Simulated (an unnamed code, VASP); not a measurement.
# LiPS3 in two plane-wave programs, part 2 of 2

Wanted: the spread between two codes on one cell, functional and k mesh. The cell is taken from a series of runs on this material, whose earlier steps may have relaxed, scaled, displaced or heated it; both programs get it as it stands.

VASP 6.6.1 and the unnamed code.

So far: Set-up; the unnamed code: single point, HSE06.

## 3. VASP: single point, HSE06

Level of this step: HSE06; plane waves and PAW (Li_sv, P, S) (VASP).

The same cell, functional and mesh now go to VASP, with its own data sets.

Lines of VASP's logs that name or quote its potential files are left out.

The run reads the wave functions of an earlier VASP run, which isn't shown here.

Input file INCAR:

```
SYSTEM = LiPS3
PREC = Accurate
ENCUT = 650
EDIFF = 1E-06
NELM = 100
ISMEAR = 0
SIGMA = 0.01
LREAL = .FALSE.
ALGO = Normal
LHFCALC = .TRUE.
AEXX = 0.25
GGA = PE
HFSCREEN = 0.208
LASPH = .TRUE.
NBANDS = 36
PRECFOCK = Fast
LORBIT = 11
LWAVE = .FALSE.
LCHARG = .FALSE.
KPAR = 2
NCORE = 4
ISIF = 2
```

Input file POSCAR:

```
LiPS3
1.0
    5.6133780000     -3.5385350000      0.0000000000
    5.6133780000      3.5385350000      0.0000000000
   -3.8337474575      0.0000000000      5.3605136634
Li P S
2 2 6
Direct
    0.7584529960      0.2415470040      0.0000000000
    0.2415470040      0.7584529960      0.0000000000
    0.1521445617      0.1521445617      0.5756000867
    0.8478554383      0.8478554383      0.4243999133
    0.2216896845      0.7783103155      0.5000000000
    0.7783103155      0.2216896845      0.5000000000
    0.1938198191      0.1938198191      0.3171632839
    0.8061801809      0.8061801809      0.6828367161
    0.3214206140      0.3214206140      0.9343027651
    0.6785793860      0.6785793860      0.0656972349
```

Input file KPOINTS:

```
Automatic mesh
0
Gamma
2 2 4
0 0 0
```

Potentials, in the order of the species: Li_sv, P and S (PBE family, release 64).

Launch:

```bash
> mpirun -np 8 vasp_std
```

Numbers of over 12 decimals in the logs are rounded to 6 here.

Log:

```text
[banner, memory and clock lines left out]
running    8 mpi-ranks, on    1 nodes
 distrk:  each k-point on    4 cores,    2 groups
 distr:  one band on    4 cores,    1 groups

 POSCAR found type information on POSCAR LiP S
 POSCAR found :  3 types and      10 ions
 LDA part: xc-table for (Slater+PW92), standard interpolation
 found WAVECAR, reading the header
 POSCAR, INCAR and KPOINTS ok, starting setup
 FFT: planning ... GRIDC
 FFT: planning ... GRID_SOFT
 FFT: planning ... GRID
 reading WAVECAR
 the WAVECAR file was read successfully
 initial charge from wavefunction
 entering main loop
       N       E                     dE             d eps       ncg     rms          rms(c)
DAV:   1    -0.545397007630E+02   -0.54540E+02   -0.99693E-01   724   0.513E+00    0.317E+00
DAV:   2    -0.545503405826E+02   -0.10640E-01   -0.11853E-01   884   0.157E+00    0.244E+00
DAV:   3    -0.545474106984E+02    0.29299E-02   -0.14967E-02   776   0.554E-01    0.147E+00
DAV:   4    -0.545470642093E+02    0.34649E-03   -0.33458E-03   852   0.245E-01    0.800E-01
DAV:   5    -0.545467168517E+02    0.34736E-03   -0.38059E-04   848   0.936E-02    0.451E-01
DAV:   6    -0.545466385902E+02    0.78262E-04   -0.22944E-04   808   0.631E-02    0.247E-01
DAV:   7    -0.545466193672E+02    0.19223E-04   -0.29528E-05   940   0.243E-02    0.144E-01
DAV:   8    -0.545466112755E+02    0.80917E-05   -0.64366E-06   836   0.137E-02    0.824E-02
DAV:   9    -0.545466093929E+02    0.18826E-05   -0.31221E-06   664   0.888E-03    0.441E-02
DAV:  10    -0.545466090016E+02    0.39125E-06   -0.86291E-07   420   0.497E-03
   1 F= -.54546609E+02 E0= -.54546609E+02  d E =-.748131-105
```

OUTCAR, selected parts (step 3):

```text
ion  position               nearest neighbor table
   1  0.758  0.242  0.000-   9 2.56  10 2.56   7 2.60   8 2.60
   2  0.242  0.758  0.000-   9 2.56  10 2.56   7 2.60   8 2.60
   3  0.152  0.152  0.576-   9 1.99   7 2.01   5 2.15   6 2.15   4 2.95
   4  0.848  0.848  0.424-  10 1.99   8 2.01   5 2.15   6 2.15   3 2.95
   5  0.222  0.778  0.500-   3 2.15   4 2.15
   6  0.778  0.222  0.500-   3 2.15   4 2.15
   7  0.194  0.194  0.317-   3 2.01   2 2.60   1 2.60
   8  0.806  0.806  0.683-   4 2.01   2 2.60   1 2.60
   9  0.321  0.321  0.934-   3 1.99   2 2.56   1 2.56
  10  0.679  0.679  0.066-   4 1.99   2 2.56   1 2.56

  LATTYP: Found a base centered monoclinic cell.
 ALAT       =    11.2267560000
 B/A-ratio  =     0.6303753284
 C/A-ratio  =     0.5870218432
 COS(beta)  =    -0.5817212858

 Subroutine GETGRP returns: Found  4 space group operations
 (whereof  4 operations were pure point group operations)

The static configuration has the point symmetry C_2h.

 Found      9 irreducible k-points:

   k-points           NKPTS =      9   k-points in BZ     NKDIM =     16   number of bands    NBANDS=     36

   dimension x,y,z NGX =    56 NGY =   56 NGZ =   56
   dimension x,y,z NGXF=   112 NGYF=  112 NGZF=  112

   ENCUT  =  650.0 eV  47.77 Ry    6.91 a.u.  13.79 13.79 13.70*2*pi/ulx,y,z

   NELECT =      52.0000    total number of electrons

 k-points in reciprocal lattice and weights: Automatic mesh
   0.00000000  0.00000000  0.00000000       0.062
   0.50000000  0.00000000  0.00000000       0.125
   0.50000000  0.50000000  0.00000000       0.062
   0.00000000  0.00000000  0.25000000       0.125
   0.50000000  0.00000000  0.25000000       0.250
   0.50000000  0.50000000  0.25000000       0.125
   0.00000000  0.00000000  0.50000000       0.062
   0.50000000  0.00000000  0.50000000       0.125
   0.50000000  0.50000000  0.50000000       0.062

  exchange ACFDT corr.  =         0.00000000  see jH, gK, PRB 81, 115126

 average (electrostatic) potential at core
       1 -55.9940       2 -55.9940       3 -84.3543       4 -84.3543       5 -85.5810
       6 -85.5810       7 -84.3610       8 -84.3610       9 -84.2785      10 -84.2785

 E-fermi :   2.0166

 k-point     1 :       0.0000    0.0000    0.0000
  band No.  band energies     occupation
    ...
     22       0.4734      2.00000
     23       1.1037      2.00000
     24       1.3323      2.00000
     25       1.5061      2.00000
     26       1.8636      2.00000
     27       5.0316      0.00000
     28       5.6217      0.00000
     29       6.0595      0.00000
     30       6.8914      0.00000
     31       7.2283      0.00000
    ...

 k-point     2 :       0.5000    0.0000    0.0000
  band No.  band energies     occupation
    ...
     22       0.5959      2.00000
     23       0.8088      2.00000
     24       1.1237      2.00000
     25       1.2630      2.00000
     26       1.3932      2.00000
     27       4.9101      0.00000
     28       5.8235      0.00000
     29       6.2103      0.00000
     30       6.8377      0.00000
     31       7.5624      0.00000
    ...

 k-point     3 :       0.5000    0.5000    0.0000
  band No.  band energies     occupation
    ...
     22       0.5552      2.00000
     23       0.6921      2.00000
     24       0.7529      2.00000
     25       1.3818      2.00000
     26       1.6657      2.00000
     27       5.3778      0.00000
     28       6.0387      0.00000
     29       6.3488      0.00000
     30       7.1649      0.00000
     31       7.5216      0.00000
    ...

  Total       -2.6664682     -1.8728042     -2.7805152      0.0000000      0.0000000     -0.3262439
  in kB      -20.0614720    -14.0902526    -20.9195177      0.0000000      0.0000000     -2.4545326
  external PRESSURE =     -18.3570808 kB  Pullay stress =       0.0000000 kB

  energy-cutoff  :      650.00
  volume of cell :      212.95
      direct lattice vectors                 reciprocal lattice vectors
     5.613378000 -3.538535000  0.000000000     0.089072925 -0.141301414  0.063703429
     5.613378000  3.538535000  0.000000000     0.089072925  0.141301414  0.063703429
    -3.833747457  0.000000000  5.360513663     0.000000000  0.000000000  0.186549287

 POSITION                                       TOTAL-FORCE (eV/Angst)
 -----------------------------------------------------------------------------------
      5.61338     -1.82909      0.00000         0.000000      0.002529      0.000000
      5.61338      1.82909      0.00000         0.000000     -0.002529      0.000000
     -0.49862      0.00000      3.08551        -0.078418     -0.000000      0.013711
      7.89162      0.00000      2.27500         0.078418     -0.000000     -0.013711
      3.69650      1.96962      2.68026        -0.000000      0.792861      0.000000
      3.69650     -1.96962      2.68026        -0.000000     -0.792861     -0.000000
      0.96004      0.00000      1.70016        -0.440095     -0.000000      0.307770
      6.43296      0.00000      3.66036         0.440095     -0.000000     -0.307770
      0.02663      0.00000      5.00834        -0.141739     -0.000000     -0.553790
      7.36638      0.00000      0.35217         0.141739     -0.000000      0.553790
 -----------------------------------------------------------------------------------
    total drift:                                0.000000      0.000000      0.000000

  FREE ENERGIE OF THE ION-ELECTRON SYSTEM (eV)
  ---------------------------------------------------
  free  energy   TOTEN  =       -54.5466090016 eV

  energy  without entropy=      -54.5466090016  energy(sigma->0) =      -54.54660900

 total charge
# of ion       s       p       d       tot
------------------------------------------
    1        2.008   0.039   0.000   2.048
    2        2.008   0.039   0.000   2.048
    3        0.973   1.367   0.000   2.341
    4        0.973   1.367   0.000   2.341
    5        1.366   2.340   0.000   3.705
    6        1.366   2.340   0.000   3.705
    7        1.347   2.407   0.000   3.753
    8        1.347   2.407   0.000   3.753
    9        1.343   2.423   0.000   3.766
   10        1.343   2.423   0.000   3.766
--------------------------------------------------
tot         14.075  17.152   0.000  31.226

[... 3 further parts left out ...]
```

The run ends at a pressure of -1.84 GPa, with forces up to 0.79 eV/Å.

## 4. Side by side

Known differences besides the potentials themselves: exact exchange at q = 0 is treated differently, which shows on coarse meshes; VASP keeps PBE cores, the unnamed code makes them for the functional; fixed occupations in the unnamed code, narrow Gaussian smearing in VASP; the cutoff is 420 eV in the unnamed code and 650 eV in VASP; VASP takes a coarser grid for exact exchange (PRECFOCK = Fast). Total energies have different zeros and are not compared.

Compared:

```
              quantity  unnamed  VASP  difference
gap on the k mesh (eV)   2.806  2.804      +0.001
```

A gap on the mesh is an upper bound, since the band edges may lie between its points.

## 5. Results

| Item | Value |
| --- | --- |
| difference in gap on the k mesh (single point, HSE06) | 0.0013 eV |

The difference in gap on the k mesh is 0.0013 eV (single point, HSE06), within the 0.08 eV picked in this series as the mark of a large difference. Such differences can come from data sets, numerical settings and the points named under the comparisons, not from the functional's error against experiment.

[Lines on the potential files, build, host, timing and source positions are cut from VASP's logs without a mark.]

[Logs are printed without paths, hosts, clocks, repeated set-up lines and the standing remarks that a program may print on its own settings, such as how far it seeks lower states.]

[Hosts, paths, dates, database ids (printed as entryN), source tags and the programs' standing remarks are cut or masked in the printed files.]

[VASP runs that did not converge can be left out without a line of their own.]
